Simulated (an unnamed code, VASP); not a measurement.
# Cross-check of TiSb2 between VASP and the unnamed code

Wanted: the spread between two codes on one cell, functional and k mesh.

Calculated with the unnamed code; plane waves, with VASP 6.6.1 beside it; single point at PBEsol and zone-centre phonons at LDA.

### 1. The structure

It takes space group I4/mcm (No. 140, tetragonal). The conventional cell has a = 6.653 Å, b = 6.653 Å, c = 5.807 Å, α = 90.00°, β = 90.00°, γ = 90.00°. Sb has 1 Sb at 2.85 Å and 4 Ti at 2.92 Å nearest. Nearest to Ti lie 2 Ti at 2.90 Å and 8 Sb at 2.92 Å. Farther neighbours are not listed.

### 2. The unnamed code: single point, PBEsol

The unnamed code runs on its default PAW (the set named soft_2) files.

A single point gives forces, pressure and levels at one fixed geometry, so differences don't come from the geometry; what else differs is listed under the comparison.

The input, input.yaml:

```yaml
crystal:
  lattice:
    - [-3.3264, 3.3264, 2.90355]
    - [3.3264, -3.3264, 2.90355]
    - [3.3264, 3.3264, -2.90355]
  atoms:
    - { symbol: Sb, position: [0.84841, 0.65159, 0.5] }
    - { symbol: Sb, position: [0.34841, 0.84841, 0.19682] }
    - { symbol: Sb, position: [0.15159, 0.34841, 0.5] }
    - { symbol: Sb, position: [0.65159, 0.15159, 0.80318] }
    - { symbol: Ti, position: [0.75, 0.75, 0.0] }
    - { symbol: Ti, position: [0.25, 0.25, 0.0] }
hamiltonian:
  xc: pbesol
  pseudopotentials: { kind: paw }
kpoints:
  mp_grid: { grid: [6, 6, 6] }
scf:
  occupations: { method: gaussian, width: 0.05 }
  n_extra_bands: 5
output:
  forces: true
  stress: true
  eigenvalues: true
```

Launch:

```console
> dft run input.yaml --threads 4 --pin off --max-ram 9216MiB --backend cpu --events-out ev --progress --plain --runs-dir out
```

Numbers of over 12 decimals in the logs are rounded to 6 here.

The program printed:

```text
scf.n_extra_bands = 5 over 42 filled bands (N_el = 84.0): the run solves 47 bands
Engine: dft, aarch64-unknown-linux-gnu
Pseudopotentials: kind: paw
Pseudopotential: Sb, paw, valence charge 15, recommended cutoff 420 eV (normal), Sb.paw
Pseudopotential: Ti, paw, valence charge 12, recommended cutoff 420 eV (normal), Ti.paw
Functional definition: PBEsol
  exchange = pbesol_x
  correlation = pbesol_c
Crystal: 6 atoms, lattice volume = 128.510 Å³
Basis set: ecut = 420 eV, 2513 PW (Γ), exchange–correlation on 80×80×80 points (8 copies of the dense FFT grid, shifted against one another)
Bands: 47, of which v1, the nominal top of the filled ones, is band 42 counted from 1 (41 counted from 0)
Symmetry: 16 space group operations
Space group: I4/mcm (ITA 140), of the structure as read, at distance tolerance 5.0e-5 Å
k-points: 30 of 216
Non-local potential: Sb, projectors of the file, l = 0: 2, l = 1: 2, l = 2: 2, l = 3: 2
Non-local potential: Ti, projectors of the file, l = 0: 3, l = 1: 2, l = 2: 3, l = 3: 1
PAW form: soft (Blöchl's): semilocal exchange-correlation on the pseudo side does not see the compensation charge
PAW frozen core: Sb, regenerated for the run's functional, and the local potential with it (the file was generated under x = pbe(κ = 0.804, μ = 0.219515), c = pbe(β = 0.066725))
PAW frozen core: Ti, regenerated for the run's functional, and the local potential with it (the file was generated under x = pbe(κ = 0.804, μ = 0.219515), c = pbe(β = 0.066725))
PAW one-centre angular grid: Sb, 590 points (default); XC on 64 Gauss nodes
PAW one-centre angular grid: Ti, 590 points (default); XC on 64 Gauss nodes
Initial density: superposition of atomic densities (neutral atoms: chi_scale 0, normalization atom), corrected by the library's trained network
Initial wavefunctions: pseudopotential atomic-orbital guess
Functional: x = pbesol(κ = 0.804, μ = 0.123457), c = pbesol(β = 0.046)
SCF iter   1: F=—  HF=-30582.921345 eV  |F-HF|=—  |Δ(HF+E_count)|=         —  Δρ=5.05e-3  dr2=1.66e-2  ethr=1.77e-3  ⟨swp⟩=6.8  Hψ=6061  notcnv=0
preconditioner: auto → Kerker (q_TF=auto, 2.542 Å⁻¹)  [metal: Δε(μ)=0.017 eV  Ē_g=5.741 eV  σ=0.050 eV  W_gap=0.18  n_scr=34 (ndim 8)  ℏωp=17.3 eV  f_vac=0.000  D(μ)=3.08/eV (n_scr^D=16)]
SCF iter   2: F=—  HF=-30582.918162 eV  |F-HF|=—  |Δ(HF+E_count)|=   3.18e-3  Δρ=2.42e-3  dr2=3.46e-3  ethr=1.98e-5  ⟨swp⟩=3.0  Hψ=3076  notcnv=0  defer=24
SCF iter   3: F=—  HF=-30582.918016 eV  |F-HF|=—  |Δ(HF+E_count)|=   1.47e-4  Δρ=6.40e-4  dr2=3.42e-4  ethr=4.12e-6  ⟨swp⟩=2.9  Hψ=2658  notcnv=0  defer=24
SCF iter   4: F=—  HF=-30582.918007 eV  |F-HF|=—  |Δ(HF+E_count)|=   8.26e-6  Δρ=1.08e-4  dr2=2.38e-5  ethr=4.07e-7  ⟨swp⟩=2.0  Hψ=1682  notcnv=0  defer=24
SCF iter   5: F=—  HF=-30582.918004 eV  |F-HF|=—  |Δ(HF+E_count)|=   3.46e-6  Δρ=3.79e-5  dr2=2.06e-6  ethr=2.84e-8  ⟨swp⟩=2.0  Hψ=1808  notcnv=0  defer=24
SCF iter   6: F=—  HF=-30582.918004 eV  |F-HF|=—  |Δ(HF+E_count)|=   2.86e-7  Δρ=7.23e-6  dr2=1.29e-7  ethr=2.45e-9  ⟨swp⟩=2.0  Hψ=1743  notcnv=0  defer=24
SCF iter   7: F=-30582.918004 eV  HF=-30582.918004 eV  |F-HF|=2.50e-9  |Δ(HF+E_count)|=   2.50e-8  Δρ=1.79e-6  dr2=4.90e-9  ethr=1.19e-10  ⟨swp⟩=7.7  Hψ=5026  notcnv=0
SCF 1 converged in 7 iterations: F = -30582.918004 eV  dr2 = 4.90e-9
  greatest PAW one-centre occupation: 0.999 electrons in one spin orbital (limit 2), on the Ti atom at site 5 (counted from 0), in its partial waves of l = 0
SCF converged after 7 iterations
Free energy (F): -30582.918004 eV
Harris-Foulkes:  -30582.918004 eV  (|F-HF|=2.50e-9)
Internal energy: -30582.914014 eV  (E = F + TS)
E sigma→0 (E₀):  -30582.916009 eV
Entropy (-TS):   -0.003989 eV (-0.665 meV/atom)
Fermi energy:    13.554752 eV
--- Per-component energies (eV) ---
  E_band       = -769.884109
  E_kinetic    = 1382.310156
  E_local      = -7020.717664  (includes V_loc(G=0)·N_el)
  E_nonlocal   = 1481.213612
  E_hartree    = 3175.229632
  E_xc         = -747.705845
  E_vxc        = -635.540049  (∫ρ·V_xc dr)
  E_paw        = -20049.668422  (= ΣΔE_a)
  E_vpaw       = -2327.609490  (= ΣTr[D̂ρ^β])
  E_aug_tail   = 0.000223  (compensation charges beyond the density's cutoff)
  E_ewald      = -8805.181903
  E_core_change = 1.606197  (= ΣΔE_core)
  E_smearing   = -0.003989  (= −TS)
  E_closure    = -0.000000  (closes the sum)
  Σ components = -30582.918004   (vs F -30582.918004, Δ=0.00e0)
--- Forces (eV/Å), atoms counted from 1 ---
  atom   1  Sb     0.11263877    -0.11263877    -0.00000000
  atom   2  Sb    -0.11263877    -0.11263877    -0.00000000
  atom   3  Sb    -0.11263877     0.11263877     0.00000000
  atom   4  Sb     0.11263877     0.11263877     0.00000000
  atom   5  Ti     0.00000000    -0.00000000    -0.00000000
  atom   6  Ti    -0.00000000     0.00000000     0.00000000
  max |Σ_I F_I| component: 4.86e-17 eV/Å
--- Stress (GPa, compression-positive) ---
       -1.375503      -0.000000      -0.000000
       -0.000000      -1.375503       0.000000
       -0.000000       0.000000      -2.829968
  P = ⅓ Tr σ = -1.8603 GPa (-18.603 kbar)
--- Band table (eV; the first three rows and the last of 30) ---
  k-point 0: bands = [... 38 lower, 10.6248, 11.1119, 11.9806, 12.7378, 13.9765, 14.4058, 15.0495, 15.0495, ... 1 higher]
  k-point 1: bands = [... 38 lower, 11.2344, 11.3742, 11.8003, 12.5617, 14.2656, 14.7687, 14.8151, 15.1856, ... 1 higher]
  k-point 2: bands = [... 38 lower, 11.4244, 11.6856, 12.3885, 12.6660, 14.2935, 14.4409, 14.8419, 15.3558, ... 1 higher]
  k-point 29: bands = [... 38 lower, 12.8005, 13.0934, 13.1638, 14.1465, 14.1465, 14.2390, 14.3733, 15.5196, ... 1 higher]
```

Run time: 5.1 s. Hardware: 4 threads of Arm Neoverse N1, shared host; peak memory 0.54 GiB.

In the SCF lines HF is the Harris–Foulkes energy and dr2 the Hartree energy of the density residual, in eV; the loop may stop once dr2 is under the threshold and the program's other checks hold. Hψ counts applications of the Hamiltonian.

The run ends at a pressure of -1.86 GPa, with forces up to 0.16 eV/Å.

### 3. VASP: single point, PBEsol

The same cell, functional, mesh and smearing now go to VASP, with its own data sets and cutoff.

Lines of VASP's logs that name or quote its potential files are left out.

The input, INCAR:

```
SYSTEM = TiSb2
PREC = Accurate
ENCUT = 400
EDIFF = 1E-05
NELM = 100
ISMEAR = 0
SIGMA = 0.05
LREAL = .FALSE.
ALGO = Normal
GGA = PS
NBANDS = 28
LORBIT = 11
LWAVE = .FALSE.
LCHARG = .FALSE.
KPAR = 4
```

The input, POSCAR:

```
TiSb2
1.0
   -3.3264000000      3.3264000000      2.9035500000
    3.3264000000     -3.3264000000      2.9035500000
    3.3264000000      3.3264000000     -2.9035500000
Sb Ti
4 2
Direct
    0.8484100000      0.6515900000      0.5000000000
    0.3484100000      0.8484100000      0.1968200000
    0.1515900000      0.3484100000      0.5000000000
    0.6515900000      0.1515900000      0.8031800000
    0.7500000000      0.7500000000      0.0000000000
    0.2500000000      0.2500000000      0.0000000000
```

The input, KPOINTS:

```
Automatic mesh
0
Gamma
6 6 6
0 0 0
```

Potentials, in the order of the species: Sb and Ti_sv (PBE family, release 64).

Launch:

```console
> mpirun -np 4 vasp_std
```

The program printed:

```text
[banner, memory and clock lines left out]
running    4 mpi-ranks, on    1 nodes
 distrk:  each k-point on    1 cores,    4 groups
 distr:  one band on    1 cores,    1 groups

 POSCAR found type information on POSCAR SbTi
 POSCAR found :  2 types and       6 ions
|                                                                             |
|               ----> ADVICE to this user running VASP <----                  |
|                                                                             |
|     You enforced a specific xc type in the INCAR file but a different       |
|     [... a line on the potential file left out ...]
|     I HOPE YOU KNOW WHAT YOU ARE DOING!                                     |
|                                                                             |

 LDA part: xc-table for (Slater+PW92), standard interpolation
 POSCAR, INCAR and KPOINTS ok, starting setup
 FFT: planning ... GRIDC
 FFT: planning ... GRID_SOFT
 FFT: planning ... GRID
 WAVECAR not read
 entering main loop
       N       E                     dE             d eps       ncg     rms          rms(c)
DAV:   1     0.383128057759E+03    0.38313E+03   -0.17039E+04  1736   0.126E+03
DAV:   2     0.929053573817E+01   -0.37384E+03   -0.36495E+03  1776   0.382E+02
DAV:   3    -0.360110019342E+02   -0.45302E+02   -0.44575E+02  2808   0.118E+02
DAV:   4    -0.401854274524E+02   -0.41744E+01   -0.41523E+01  2560   0.306E+01
DAV:   5    -0.404695784315E+02   -0.28415E+00   -0.28402E+00  2440   0.661E+00    0.145E+01
DAV:   6    -0.393460328338E+02    0.11235E+01   -0.42515E+01  2440   0.381E+01    0.899E+00
DAV:   7    -0.378362875691E+02    0.15097E+01   -0.15465E+01  2336   0.230E+01    0.498E+00
DAV:   8    -0.376940758346E+02    0.14221E+00   -0.13132E+00  2156   0.798E+00    0.929E-01
DAV:   9    -0.376897702522E+02    0.43056E-02   -0.72879E-02  2528   0.208E+00    0.526E-01
DAV:  10    -0.376896160832E+02    0.15417E-03   -0.10861E-02  2672   0.848E-01    0.126E-01
DAV:  11    -0.376894555475E+02    0.16054E-03   -0.22676E-03  2292   0.341E-01    0.598E-02
DAV:  12    -0.376894307251E+02    0.24822E-04   -0.27977E-04  2356   0.996E-02    0.978E-03
DAV:  13    -0.376894287451E+02    0.19800E-05   -0.19282E-05  1460   0.330E-02
   1 F= -.37689429E+02 E0= -.37687450E+02  d E =-.395685E-02
```

From OUTCAR (step 3):

```text
ion  position               nearest neighbor table
   1  0.848  0.652  0.500-   3 2.85   6 2.92   5 2.92   5 2.92   6 2.92   3 3.44   3 3.44   4 3.54
                             2 3.54   4 3.54   2 3.54   2 3.57   4 3.57   2 3.57   4 3.57
   2  0.348  0.848  0.197-   4 2.85   5 2.92   6 2.92   6 2.92   5 2.92   4 3.44   4 3.44   3 3.54
                             1 3.54   1 3.54   3 3.54   3 3.57   1 3.57   1 3.57   3 3.57
   3  0.152  0.348  0.500-   1 2.85   5 2.92   6 2.92   6 2.92   5 2.92   1 3.44   1 3.44   4 3.54
                             2 3.54   4 3.54   2 3.54   4 3.57   2 3.57   4 3.57   2 3.57
   4  0.652  0.152  0.803-   2 2.85   6 2.92   5 2.92   5 2.92   6 2.92   2 3.44   2 3.44   3 3.54
                             1 3.54   1 3.54   3 3.54   1 3.57   3 3.57   1 3.57   3 3.57
   5  0.750  0.750  0.000-   6 2.90   6 2.90   2 2.92   4 2.92   3 2.92   1 2.92   3 2.92   1 2.92
                             2 2.92   4 2.92
   6  0.250  0.250  0.000-   5 2.90   5 2.90   2 2.92   4 2.92   3 2.92   3 2.92   1 2.92   1 2.92
                             4 2.92   2 2.92

  LATTYP: Found a body centered tetragonal cell.
 ALAT       =     6.6528000000
 C/A-ratio  =     0.8728805916

 Subroutine GETGRP returns: Found 16 space group operations
 (whereof  8 operations were pure point group operations)

The static configuration has the point symmetry C_4h.
 The point group associated with its full space group is D_4h.

 Found     30 irreducible k-points:

   k-points           NKPTS =     30   k-points in BZ     NKDIM =     30   number of bands    NBANDS=     28

   dimension x,y,z NGX =    36 NGY =   36 NGZ =   36
   dimension x,y,z NGXF=    72 NGYF=   72 NGZF=   72

   ENCUT  =  400.0 eV  29.40 Ry    5.42 a.u.   9.02  9.02  9.02*2*pi/ulx,y,z

   NELECT =      44.0000    total number of electrons

 k-points in reciprocal lattice and weights: Automatic mesh
   0.00000000  0.00000000  0.00000000       0.005
   0.16666667  0.00000000 -0.00000000       0.037
   0.33333333  0.00000000 -0.00000000       0.037
   0.50000000  0.00000000 -0.00000000       0.019
   0.16666667  0.16666667 -0.00000000       0.037
   0.33333333  0.16666667 -0.00000000       0.074
   0.50000000  0.16666667 -0.00000000       0.074
  -0.33333333  0.16666667  0.00000000       0.074
  -0.16666667  0.16666667  0.00000000       0.019
[...]
-0.33333333 -0.33333333  0.33333333       0.009
   0.50000000  0.50000000  0.50000000       0.005

 average (electrostatic) potential at core
       1 -82.8413       2 -82.8413       3 -82.8413       4 -82.8413       5 -71.1363
       6 -71.1363

 E-fermi :   9.5880

 k-point     1 :       0.0000    0.0000    0.0000
  band No.  band energies     occupation
    ...
     18       6.6513      2.00000
     19       6.6513      2.00000
     20       7.1483      2.00000
     21       8.0151      2.00000
     22       8.7729      2.00000
     23      10.0166      0.00000
     24      10.4344      0.00000
     25      11.0862      0.00000
     26      11.0862      0.00000
     27      11.3739      0.00000
    ...

 k-point     2 :       0.1667    0.0000   -0.0000
  band No.  band energies     occupation
    ...
     18       6.8183      2.00000
     19       7.2047      2.00000
     20       7.5576      2.00000
     21       7.9612      2.00000
     22       8.7928      2.00000
     23      10.3706      0.00000
     24      10.4213      0.00000
     25      10.8867      0.00000
     26      10.9400      0.00000
     27      11.4619      0.00000
    ...

 k-point     3 :       0.3333    0.0000   -0.0000
  band No.  band energies     occupation
    ...
     18       7.5282      2.00000
     19       7.9489      2.00000
     20       8.1298      2.00000
     21       8.8229      2.00000
     22       8.9088      2.00000
     23      10.1318      0.00000
     24      10.4314      0.00000
     25      10.6077      0.00000
     26      10.6812      0.00000
     27      11.5207      0.00000
    ...

  Total       -1.0823295     -1.0823295     -2.3498505      0.0000000      0.0000000      0.0000000
  in kB      -13.4937249    -13.4937249    -29.2962862      0.0000000      0.0000000      0.0000000
  external PRESSURE =     -18.7612454 kB  Pullay stress =       0.0000000 kB

  energy-cutoff  :      400.00
  volume of cell :      128.51
      direct lattice vectors                 reciprocal lattice vectors
    -3.326400000  3.326400000  2.903550000     0.000000000  0.150312650  0.172202993
     3.326400000 -3.326400000  2.903550000     0.150312650  0.000000000  0.172202993
     3.326400000  3.326400000 -2.903550000     0.150312650  0.150312650  0.000000000

 POSITION                                       TOTAL-FORCE (eV/Angst)
 -----------------------------------------------------------------------------------
      1.00850      2.31790      2.90355         0.127650     -0.127650      0.000000
      2.31790     -1.00850      2.90355        -0.127650     -0.127650      0.000000
      2.31790      1.00850      0.00000        -0.127650      0.127650      0.000000
      1.00850      4.33490      0.00000         0.127650      0.127650     -0.000000
      0.00000      0.00000      4.35533        -0.000000      0.000000      0.000000
      0.00000      0.00000      1.45178        -0.000000      0.000000      0.000000
 -----------------------------------------------------------------------------------
    total drift:                                0.000000     -0.000000      0.000000

  FREE ENERGIE OF THE ION-ELECTRON SYSTEM (eV)
  ---------------------------------------------------
  free  energy   TOTEN  =       -37.6894287451 eV

  energy  without entropy=      -37.6854718944  energy(sigma->0) =      -37.68745032

 total charge
# of ion       s       p       d       tot
------------------------------------------
    1        1.155   1.254   0.047   2.456
    2        1.155   1.254   0.047   2.456
    3        1.155   1.254   0.047   2.456
    4        1.155   1.254   0.047   2.456
    5        2.156   6.100   1.999  10.255
    6        2.156   6.100   1.999  10.255
--------------------------------------------------
tot          8.932  17.215   4.186  30.333

[... 3 further parts left out ...]
```

The run ends at a pressure of -1.88 GPa, with forces up to 0.18 eV/Å.

### 4. Comparison

Known differences besides the PAW data sets themselves: the data sets hold 84 valence electrons in the unnamed code (default PAW (the set named soft_2) files) and 44 in VASP; the cutoff is 420 eV in the unnamed code and 400 eV in VASP; the unnamed code makes its cores anew for this functional, VASP keeps those of its PBE data sets; VASP leaves aspherical gradient terms in its spheres out (LASPH is not set), the unnamed code keeps them. Total energies have different zeros and are not compared.

Both answers:

| quantity | unnamed code | VASP | difference |
| --- | --- | --- | --- |
| pressure (GPa) | -1.86 | -1.88 | +0.02 |

Forces (eV/Å; atoms numbered as in POSCAR):

| atom | unnamed code x, y, z | VASP x, y, z |
| --- | --- | --- |
| Sb1 | 0.113, -0.113, 0.000 | 0.128, -0.128, 0.000 |
| Sb2 | -0.113, -0.113, 0.000 | -0.128, -0.128, 0.000 |
| Sb3 | -0.113, 0.113, 0.000 | -0.128, 0.128, 0.000 |
| Sb4 | 0.113, 0.113, 0.000 | 0.128, 0.128, 0.000 |
| Ti5 | 0.000, 0.000, 0.000 | 0.000, 0.000, 0.000 |
| Ti6 | 0.000, 0.000, 0.000 | 0.000, 0.000, 0.000 |

The forces differ by 10 meV/Å r.m.s., which is 11.8 % of the r.m.s. force of 0.09 eV/Å (both taken over all components). The unnamed code's pressure holds a Pulay correction of 0.04 GPa; VASP's holds none.

(Continued in part 2 of 2.)

[Lines on the potential files, build, host, timing and source positions are cut from VASP's logs without a mark.]

[Logs are printed without paths, hosts, clocks, repeated set-up lines and the standing remarks that a program may print on its own settings, such as how far it seeks lower states.]

[Hosts, paths, dates, database ids (printed as entryN), source tags and the programs' standing remarks are cut or masked in the printed files.]
